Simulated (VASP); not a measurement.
Input of a VASP 6.6.1 run:

The input INCAR:

```
PREC     = Accurate       # precision mode
ENCUT    = 550            # plane-wave cutoff, eV
EDIFF    = 1E-6           # SCF threshold, eV
ISMEAR   = 0              # smearing method
SIGMA    = 0.02           # smearing width, eV
LREAL    = False          # projectors in reciprocal space
LASPH    = True           # aspherical terms in the spheres
NELM     = 60             # most SCF steps
ALGO     = Normal         # electronic algorithm
ISIF     = 2              # what is computed and relaxed
LWAVE    = False          # write WAVECAR
LCHARG   = True           # write CHGCAR
GGA      = PE             # functional
LELF     = True           # ELF
LVHAR    = True         
NBANDS   = 18             # bands
```

Contents of KPOINTS:

```
regular mesh
0
Gamma
  8 8 8
```

File POSCAR:

```
CdAu
1.0
    3.3200000000      0.0000000000      0.0000000000
    0.0000000000      3.3200000000      0.0000000000
    0.0000000000      0.0000000000      3.3200000000
Au Cd
1 1
Direct
    0.0000000000      0.0000000000      0.0000000000
    0.5000000000      0.5000000000      0.5000000000
```

Potentials or basis: VASP PAW PBE potentials, release 64 (Au_GW, Cd_GW).

The run is started by

```console
$ cat potpaw_PBE.64/Au_GW/POTCAR potpaw_PBE.64/Cd_GW/POTCAR > POTCAR
$ mpirun -np 1 vasp_std > vasp.out
```

(1) What does it give for the pressure?

(2) What does it give for the band gap on the k mesh?

Answers

(1) 6.4 GPa.

(2) none (metal or under the smearing width).

Time and hardware: the PBE single point behind this (2 atoms in its input) took 20 s of wall time on one MPI rank of Intel Xeon Platinum 8488C (Sapphire Rapids). The host was shared with other jobs, which can slow a run.
